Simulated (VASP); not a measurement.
PdF:

```
Pd F
1.0
     0.00000    2.43250    2.43250
     2.43250    0.00000    2.43250
     2.43250    2.43250    0.00000
Pd F
1 1
Direct
  0.00000 0.00000 0.00000
  0.50000 0.50000 0.50000
```

The cell isn't the ideal one: Ag -> Pd on all its sites, in the parent's cell.

```yaml
Program: VASP 6.6.1
Task: relaxation of cell and atoms
Functional: PBE
Dispersion: D3(BJ)
Potentials_or_basis: VASP PAW PBE potentials, release 64 (Pd, F)
Cutoff: 600 eV
k_mesh: 14 × 14 × 14
Occupations: gaussian, width 0.1 eV
Spin: no spin polarisation
```

At the start: pressure -4.4 GPa; volume 14.39 Å³/atom.

Problem. How do energy, volume and symmetry change on relaxing?

Solution. Over 3 steps the energy falls by 11.1 meV/atom and the volume is 13.63 Å³/atom (-5.3 %); space group Fm-3m (No. 225, to 0.05 Å).

Step by step:
```
step  energy change (eV)  largest force (eV/Å)  pressure (GPa)  volume (Å³)
   1              0.0000                0.0000           -4.38        28.79
   2             -0.0222                0.0000            0.29        27.18
   3             -0.0223                0.0000            0.01        27.26
```

Final structure:
```
Pd F
1.0
     0.00000    2.38869    2.38869
     2.38869    0.00000    2.38869
     2.38869    2.38869    0.00000
Pd F
1 1
Direct
  0.00000 0.00000 0.00000
  0.50000 0.50000 0.50000
```

Caveat: an odd number of electrons without spin polarisation forces a metal; a magnetic or distorted state may lie lower; pairwise dispersion overbinds metals, which lowers pressure and volume.

Cost: the PBE+D3(BJ) cell relaxation behind this (2 atoms in its input) took 53 s (wall time) on one MPI rank of Intel Xeon Platinum 8488C (Sapphire Rapids). Command: `mpirun -np 1 vasp_std > vasp.out`. The host was shared with other jobs.
